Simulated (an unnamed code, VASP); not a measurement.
# AlAs: VASP beside the unnamed code, part 3 of 3

One calculation is typed for both programs; each brings its own data sets. How far apart do they land? The cell is taken from a series of runs on this material, whose earlier steps may have relaxed, scaled, displaced or heated it; both programs get it as it stands.

VASP 6.6.1 and the unnamed code.

So far: Set-up; the unnamed code: zone-centre phonons, LDA, pair 1; VASP: zone-centre phonons, LDA, pair 1; Comparison.

## 5. VASP: zone-centre phonons, LDA, pair 2

Level of this step: LDA; plane waves and PAW (Al, As) (VASP).

Second derivatives magnify differences that forces hide, and they need a tight electronic threshold. The cell compared in this pair holds 44.14 Å³, against 43.69 Å³ for the pair before.

The input, INCAR:

```
SYSTEM = AlAs
PREC = Accurate
ENCUT = 500
EDIFF = 1E-08
NELM = 120
ISMEAR = 0
SIGMA = 0.01
LREAL = .FALSE.
ALGO = Normal
GGA = CA
NBANDS = 10
LORBIT = 11
LWAVE = .FALSE.
LCHARG = .FALSE.
ISIF = 2
IBRION = 8
LEPSILON = .TRUE.
LASPH = .TRUE.
GGA_COMPAT = .FALSE.
EFERMI = MIDGAP
KPAR = 2
```

The input, POSCAR:

```
AlAs
1.0
    0.0000000000      2.8050238119      2.8050238119
    2.8050238119      0.0000000000      2.8050238119
    2.8050238119      2.8050238119      0.0000000000
Al As
1 1
Direct
    0.0000000000      0.0000000000      0.0000000000
    0.7500000000      0.7500000000      0.7500000000
```

The input, KPOINTS:

```
Automatic mesh
0
Gamma
12 12 12
0 0 0
```

PAW data sets: Al and As (LDA family, release 64).

On the command line:

```
> mpirun -np 2 vasp_std
```

Numbers of over 12 decimals in the logs are rounded to 6 here.

Log:

```text
[... set-up lines as in an earlier step ...]
 entering main loop
       N       E                     dE             d eps       ncg     rms          rms(c)
DAV:   1     0.134546516802E+02    0.13455E+02   -0.30740E+03  1440   0.591E+02
DAV:   2    -0.987716329357E+01   -0.23332E+02   -0.22399E+02  1860   0.901E+01
DAV:   3    -0.108328859280E+02   -0.95572E+00   -0.95435E+00  1866   0.193E+01
DAV:   4    -0.108385804344E+02   -0.56945E-02   -0.56939E-02  1660   0.170E+00
[...]
DAV:  11    -0.105136147089E+02   -0.12526E-05   -0.25381E-06  1748   0.959E-03    0.659E-03
DAV:  12    -0.105136143448E+02    0.36404E-06   -0.15800E-06  1560   0.513E-03    0.127E-03
DAV:  13    -0.105136143486E+02   -0.37382E-08   -0.42354E-08  1646   0.139E-03
   1 F= -.10513614E+02 E0= -.10513614E+02  d E =0.000000E+00
 Linear response reoptimize wavefunctions to high precision
DAV:   1    -0.105136143471E+02    0.14757E-08   -0.44643E-09  1604   0.315E-04
DAV:   2    -0.105136143471E+02   -0.81286E-11   -0.78547E-11   814   0.653E-05
 Linear response G [H, r] |phi>, progress :
  Direction:   1
[...]
RMM:   9    -0.585082108419E-02   -0.65694E-08   -0.16644E-08  9845   0.156E-05    0.245E-06
 first order change of Fermi-energy   0.93162E+00
 force on displaced ion       1 direction 1 :  -9.728  -0.000  -0.000
 Born effective charge ion    1 direction 1 :   2.114   0.000   0.000
 Linear response progress:
  Degree of freedom:   2/  2
       N       E                     dE             d eps       ncg     rms          rms(c)
RMM:   1    -0.460114164242E-01   -0.46011E-01    0.85029E-02 12768   0.118E+00
RMM:   2    -0.461575405527E-01   -0.14612E-03   -0.10260E-03  8935   0.200E-01    0.889E-02
RMM:   3    -0.462986465676E-01   -0.14111E-03   -0.10592E-04  9228   0.445E-02    0.502E-02
RMM:   4    -0.466768276729E-01   -0.37818E-03   -0.86145E-05  9041   0.395E-02    0.650E-03
[...]
RMM:   8    -0.466607347196E-01    0.16412E-06   -0.78296E-08  9899   0.808E-05    0.173E-05
RMM:   9    -0.466607594794E-01   -0.24760E-07   -0.32364E-08  9965   0.218E-05    0.304E-06
RMM:  10    -0.466607688964E-01   -0.94170E-08   -0.38566E-08 10159   0.868E-06    0.222E-06
 first order change of Fermi-energy  -0.93139E+00
 force on displaced ion       2 direction 1 :  -9.728  -0.000  -0.000
 Born effective charge ion    2 direction 1 :  -2.120   0.000   0.000
 Born effective charges drift removed
 Linear response finished
```

OUTCAR, selected parts (step 5):

```text
  Total        0.3176078      0.3176078      0.3176078      0.0000000     -0.0000000     -0.0000000
  in kB       11.5282170     11.5282170     11.5282170      0.0000000     -0.0000000     -0.0000000
  external PRESSURE =      11.5282170 kB  Pullay stress =       0.0000000 kB

 POSITION                                       TOTAL-FORCE (eV/Angst)
 -----------------------------------------------------------------------------------
      0.00000      0.00000      0.00000         0.000000      0.000000      0.000000
      4.20754      4.20754      4.20754        -0.000000     -0.000000     -0.000000
 -----------------------------------------------------------------------------------
    total drift:                               -0.000000     -0.000000     -0.000000

 MACROSCOPIC STATIC DIELECTRIC TENSOR (including local field effects in DFT)
 ------------------------------------------------------
           9.427936     0.000000     0.000000
          -0.000000     9.427936     0.000000
          -0.000000    -0.000000     9.427936
 ------------------------------------------------------

 MACROSCOPIC STATIC DIELECTRIC TENSOR IONIC CONTRIBUTION
 ------------------------------------------------------
           1.892168    -0.000000     0.000000
          -0.000000     1.892168     0.000000
           0.000000     0.000000     1.892168
 ------------------------------------------------------

[... 1 part as in an earlier step ...]

[... 1 further part left out ...]
```

## 6. The unnamed code: zone-centre phonons, LDA, pair 2

The same cell, functional (in two slightly different forms) and mesh now go to the unnamed code, which takes its cutoff from its data sets.

The cell is taken from a series of runs on this material, whose earlier steps may have relaxed, scaled, displaced or heated it; both programs get it as it stands.

The input, input.yaml:

```yaml
crystal:
  lattice:
    - [0.0, 2.8050238119, 2.8050238119]
    - [2.8050238119, 0.0, 2.8050238119]
    - [2.8050238119, 2.8050238119, 0.0]
  atoms:
    - { symbol: Al, position: [0.0, 0.0, 0.0] }
    - { symbol: As, position: [0.75, 0.75, 0.75] }
kpoints:
  mp_grid: { grid: [12, 12, 12] }
hamiltonian:
  xc: lda
  pseudopotentials: { kind: paw, paw: { folder: soft_1 }, xc_functional: pbe }
scf:
  occupations: { method: fixed }
output:
  eigenvalues: true
phonons:
  method: dfpt
  dielectric: true
  rigid_motions: translations
```

On the command line:

```
> dft run input.yaml --threads 4 --pin off --max-ram 10240MiB --backend cpu --events-out ev --progress --plain --runs-dir out
```

Log:

```text
[...]
Crystal: 2 atoms, lattice volume = 44.141 Å³
Basis set: ecut = 420 eV, 869 PW (Γ), exchange–correlation on 54×54×54 points (8 copies of the dense FFT grid, shifted against one another)
Bands: 13, of which v1, the nominal top of the filled ones, is band 9 counted from 1 (8 counted from 0)
Symmetry: 24 space group operations
k-points: 280 of 1728 (irreducible under 4 space group operations, time reversal used)
[...]
optical modes at Γ + LO–TO along q̂ = [1.0000, 0.0000, 0.0000]:
      ω (cm⁻¹)  modes    IR ((D/Å)²/amu)
[...]
optical modes at Γ + LO–TO along q̂ = [0.0000, 1.0000, 0.0000]:
      ω (cm⁻¹)  modes    IR ((D/Å)²/amu)
        362.56      2            10.6604
        398.62      1             5.3302
  optical modes at Γ + LO–TO along q̂ = [0.0000, 0.0000, 1.0000]:
      ω (cm⁻¹)  modes    IR ((D/Å)²/amu)
        362.56      2            10.6604
        398.62      1             5.3302
[key lines of the parts left out:]
SCF converged after 8 iterations
Free energy (F): -5287.494807 eV
Fermi energy:    6.153135 eV
```

The job ended after 32 s (4 threads of AMD EPYC 7B13 (Zen 3), shared host; peak memory 0.9 GiB).

## 7. Differences

What differs besides the data sets and the points named for the pairs above, as far as they apply: the data sets hold 18 valence electrons in the unnamed code (on its PAW soft_1 files) and 8 in VASP. Total energies have different zeros and are not compared.

Compared:

```
                                     quantity  unnamed  VASP  difference
                                        ε∞ xx    9.38   9.43     -0.49 %
                                        ε∞ yy    9.38   9.43     -0.49 %
                                        ε∞ zz    9.38   9.43     -0.49 %
Born charge of Al1 (mean of the diagonal) (e)    2.14   2.12       +0.02
Born charge of As2 (mean of the diagonal) (e)   -2.14  -2.12       -0.02
                   optical mode 1 to 3 (cm⁻¹)   362.6  365.2     -0.72 %
```

Modes are paired by rising frequency, not by their patterns, so a pair may set unlike modes beside each other; they are those without the splitting of longitudinal modes.

## 8. Results

```yaml
r_m_s_difference_of_the_optical_zone_centre_modes_each_program_s_sorted_by_frequency_zone_centre_phonons_lda_pair_1: 2.7 cm⁻¹
difference_in_optical_mode_1_to_3_zone_centre_phonons_lda_pair_1: -0.7 %
r_m_s_difference_of_the_optical_zone_centre_modes_each_program_s_sorted_by_frequency_zone_centre_phonons_lda_pair_2: 2.6 cm⁻¹
difference_in_optical_mode_1_to_3_zone_centre_phonons_lda_pair_2: -0.7 %
```

**Reading.** The r.m.s. difference of the optical zone-centre modes, each program's sorted by frequency is 2.7 cm⁻¹ (zone-centre phonons, LDA, pair 1). The data sets hold unlike numbers of valence electrons (18 in the unnamed code and 8 in VASP), so part of the differences may come from the potentials. Among the rows given in per cent, the largest difference of the zone-centre phonons, LDA, pair 1 pair is in optical mode 1 to 3, -0.7 %. Among the rows given in per cent, the largest difference of the zone-centre phonons, LDA, pair 2 pair is in optical mode 1 to 3, -0.7 %. How closely two codes agree says nothing of how well the functional describes the real material.

[Lines on the potential files, build, host, timing and source positions are cut from VASP's logs without a mark.]

[Logs are printed without paths, hosts, clocks, repeated set-up lines and the standing remarks that a program may print on its own settings, such as how far it seeks lower states.]

[Hosts, paths, dates, database ids (printed as entryN), source tags and the programs' standing remarks are cut or masked in the printed files.]

[VASP runs that did not converge can be left out without a line of their own.]
